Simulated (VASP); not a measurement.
# TiSi2: molecular dynamics, part 3 of 3

How do the atoms of TiSi2 move at these temperatures? The start is a computed cell from the Materials Project.

VASP 6.6.1, plane waves and PAW; the level of theory is named at each step.

So far. Step 2 (Relax the host): The run ended after 4 ionic steps, 0.011 eV below its first step, once forces and stress met EDIFFG = -0.02.

### Step 3. Molecular dynamics (continued)

Level of this step: molecular dynamics on a force field learned on the fly from PBEsol, most frames from the fitted field; plane waves and PAW (Ti, Si) (VASP).

From OUTCAR (step 3):

```text
 Found      8 irreducible k-points:

   k-points           NKPTS =      8   k-points in BZ     NKDIM =      8   number of bands    NBANDS=     72

   dimension x,y,z NGX =    24 NGY =   36 NGZ =   36
   dimension x,y,z NGXF=    48 NGYF=   72 NGZF=   72

   ENCUT  =  220.0 eV  16.17 Ry    4.02 a.u.   7.15 11.83 11.42*2*pi/ulx,y,z

   NELECT =      96.0000    total number of electrons

 E-fermi :   8.2148

 k-point     1 :       0.0000    0.0000    0.0000
  band No.  band energies     occupation
    ...
     45       7.5956      1.99993
     46       8.0246      1.91813
     47       8.0878      1.78294
     48       8.1833      1.25527
     49       8.2486      0.72683
     50       8.7097      0.00055
     51       8.9320      0.00001
     52       9.0693      0.00000
     53       9.2187      0.00000
     54       9.2899      0.00000
    ...

 k-point     2 :       0.5000    0.0000    0.0000
  band No.  band energies     occupation
    ...
     43       7.2997      2.00000
     44       7.3771      2.00000
     45       7.9482      1.97625
     46       8.0095      1.93578
     47       8.1874      1.22382
     48       8.3441      0.20970
     49       8.5789      0.00476
     50       8.7972      0.00013
     51       8.9730      0.00001
     52       9.0717      0.00000
    ...

  Total        7.5540459      9.1668097     -2.1505447      0.4108120     -1.8218689      1.4801145
  in kB       36.5448322     44.3470329    -10.4038679      1.9874189     -8.8138059      7.1604724
  external PRESSURE =      23.4959991 kB  Pullay stress =       0.0000000 kB

  energy-cutoff  :      220.00
  volume of cell :      331.18
      direct lattice vectors                 reciprocal lattice vectors
     0.000000000  4.079310530  4.275003415    -0.210629401  0.122569732  0.116958971
     4.747675271  0.000000000  8.550006829     0.105314701 -0.061284866  0.058479485
     4.747675271  8.158621059  0.000000000     0.105314701  0.061284866 -0.058479485

 POSITION                                       TOTAL-FORCE (eV/Angst)
 -----------------------------------------------------------------------------------
      3.50533      6.14176      6.42309         0.619267     -0.148382     -0.280998
      5.88006     10.03822      6.36875         0.950145      1.599769      0.169110
      5.96732      6.10648     10.72152        -0.295486      0.197343     -0.853649
      8.24014     10.46469     10.58358         0.570544     -3.040288      0.658628
      2.40452      4.15296      4.28565        -0.560353     -1.661915      0.189213
      4.76626      8.12404      4.28399        -0.726080      0.766406     -0.094981
      4.72601      3.95239      8.57709         0.331614      1.518358     -0.149156
      7.10828      8.20567      8.52631         0.136988     -0.604342      0.090975
      1.17078      3.46200      2.09397         0.889572     -0.468257      0.554146
      3.60998      7.38360      2.04123        -0.118199      0.880671      0.532205
      3.58181      3.41638      6.49326        -0.668853     -0.347858     -1.035507
      5.81481      7.36147      6.51363         0.256792      0.217706     -0.589076
      1.20971      0.79381      2.10687        -0.169802     -0.599598      0.988559
      3.57144      4.86894      2.20375        -0.269985     -0.870473     -0.876292
      3.68322      0.71005      6.57360        -0.630933      0.884516     -1.239663
      5.96529      4.66652      6.39908        -0.242362      0.636951      0.502056
      2.45797      1.38270      4.31627        -0.727991     -0.575460      0.087782
      4.75943      5.39566      4.26445         0.251839     -0.275501      0.754314
      4.85496      1.30090      8.60610        -0.932639      0.416087     -0.131616
      7.20824      5.41933      8.48012        -0.614538      0.049323      0.271297
      2.52306      6.63756      4.26810        -0.932248      1.944936     -0.424736
      4.78962     10.87252      4.23690         0.062204      0.091594     -0.344547
      4.56196      6.80357      8.54807         1.569259     -0.085559      0.985603
      6.92877     10.98187      8.49118         1.246267     -0.520853      0.240161
 -----------------------------------------------------------------------------------
    total drift:                               -0.004978      0.005174      0.003827

  FREE ENERGIE OF THE ION-ELECTRON SYSTEM (eV)
  ---------------------------------------------------
  free  energy   TOTEN  =      -171.9687571425 eV

  energy  without entropy=     -171.8543031989  energy(sigma->0) =     -171.91153017

[... 7 further parts left out ...]
```

Rows from the run:

```
time (fs)  T (K)  potential (meV/atom)
      2.0    781                   0.0
    164.0    794                 114.5
    340.0    596                 101.7
    504.0    563                 109.1
    666.0    756                  97.1
    830.0    645                 115.5
   1006.0    654                  73.4
   1168.0    763                  78.4
   1332.0    949                  71.8
   1494.0    786                  79.6
   1670.0    631                  64.6
   1834.0    683                  87.6
   1996.0    977                 111.6
   2160.0    691                  85.7
   2336.0    702                  77.1
   2500.0    760                  67.5
```

Mean square displacement at the end: Ti 0.012 Å², Si 0.022 Å².

Positions (Å) at 2500.0 fs:

```xyz
24
Lattice="0.000 4.079 4.275 4.748 0.000 8.550 4.748 8.159 0.000" Properties=species:S:1:pos:R:3 pbc="T T T"
Ti    3.503    6.105    6.435
Ti    6.000   10.200    6.399
Ti    5.975    6.129   10.707
Ti    8.342    9.970   10.777
Ti    2.319    4.018    4.276
Ti    4.773    8.152    4.246
Ti    4.771    4.160    8.503
Ti    7.072    8.178    8.554
Si    0.969    3.332    2.110
Si    3.477    7.313    2.172
Si    3.587    3.476    6.501
Si    6.072    7.475    6.267
Si    1.233    0.813    2.079
Si    3.606    4.800    2.227
Si    3.530    0.666    6.347
Si    5.870    4.928    6.374
Si    2.432    1.306    4.249
Si    4.774    5.376    4.254
Si    4.737    1.273    8.486
Si    7.141    5.458    8.596
Si    2.360    6.939    4.294
Si    4.596   11.019    4.471
Si    4.784    6.904    8.412
Si    7.255   10.847    8.580
```

Numbers from this step:

```
electronic cycles                          : 568
electrons                                  : 96
mean temperature over the second half      : 707.7 K
mean potential energy over the second half : -7.163 eV/atom
first principles steps                     : 51
```

The mean square displacement (Ti) oscillates, so the rows of the table below give means over windows of 100 fs about each position, cut where the curve ends. Its first 14 maxima inside the range that stand out by 2 % of the span (fs: Å²): 42.0: 0.0185, 148.0: 0.0278, 232.0: 0.0138, 294.0: 0.0213, 336.0: 0.019, 400.0: 0.0185, 462.0: 0.0159, 504.0: 0.0173, 568.0: 0.0154, 610.0: 0.02, 694.0: 0.0222, 736.0: 0.0191, 860.0: 0.0146, 924.0: 0.0237. Its first 14 minima: 126.0: 0.0101, 190.0: 0.0064, 252.0: 0.0101, 316.0: 0.0128, 378.0: 0.0121, 442.0: 0.0112, 484.0: 0.0115, 546.0: 0.0115, 588.0: 0.0135, 652.0: 0.0134, 714.0: 0.0127, 778.0: 0.0087, 882.0: 0.01, 966.0: 0.0083.

From every step, with the plain mean of all displacements taken off; figures from the saved frames alone differ a little. Table of mean square displacement by time; means over each step:

```
time (fs)  Ti (Å²)  Si (Å²)
      100   0.0148   0.0243
      200   0.0149   0.0239
      300   0.0165   0.0253
      400   0.0150   0.0224
      500   0.0137   0.0242
      600   0.0160   0.0237
      700   0.0176   0.0258
      800   0.0126   0.0277
      900   0.0156   0.0279
     1000   0.0109   0.0232
     1100   0.0109   0.0258
     1200   0.0126   0.0237
     1300   0.0145   0.0245
     1400   0.0139   0.0201
     1500   0.0120   0.0203
     1600   0.0112   0.0184
     1700   0.0122   0.0198
     1800   0.0125   0.0217
     1900   0.0120   0.0284
     2000   0.0117   0.0302
     2100   0.0115   0.0225
     2200   0.0131   0.0276
     2300   0.0135   0.0282
     2400   0.0143   0.0232
```

Root mean square errors on the training set, last refits. Fit errors, by row:

```
energy (eV/atom)  force (eV/Å)  stress (kbar)
         9.18e-4       0.04891          1.463
         9.17e-4       0.04934          1.458
         9.29e-4       0.04769          1.386
         8.98e-4       0.04698           1.36
         8.83e-4       0.04679          1.364
```

No pair distribution is given: the count made for it misses images in a cell this skewed or flat.

### Step 4. Summary of results

| Property | Result |
| --- | --- |
| stage 1 (csvr, 700 to 700 K) | mean temperature over the second half 708 K |

Over the second half of the last stage the temperature averages 708 K, against a target of 700 K at its end. The stage lasts 2498 fs, and over its second half the mean square displacements average 0.013 Å² for Ti and 0.024 Å² for Si. In the last stage all atoms vibrate about fixed places. The run is short and the cell small, so averages carry sampling noise and a crystal can overheat past its melting point.

Run times and hardware (VASP, PBEsol, TiSi2), all on 4 MPI ranks of Intel Xeon 6975P-C (Granite Rapids), shared host:

| run | atoms | k-mesh | cutoff | wall time |
| --- | --- | --- | --- | --- |
| cell relaxation | 6 | 5×5×5 | 350 eV | 15 s |
| dynamics of 1250 steps and a learned force field | 24 | 2×2×2 | 220 eV | 7.8 min |

[Lines on the potential files, build, host, timing and source positions are cut from VASP's logs without a mark.]

[Logs are printed without paths, hosts, clocks, repeated set-up lines and the standing remarks that a program may print on its own settings, such as how far it seeks lower states.]

[Hosts, paths, dates, database ids (printed as entryN), source tags and the programs' standing remarks are cut or masked in the printed files.]

[Runs that stopped without an error message from VASP are left out.]
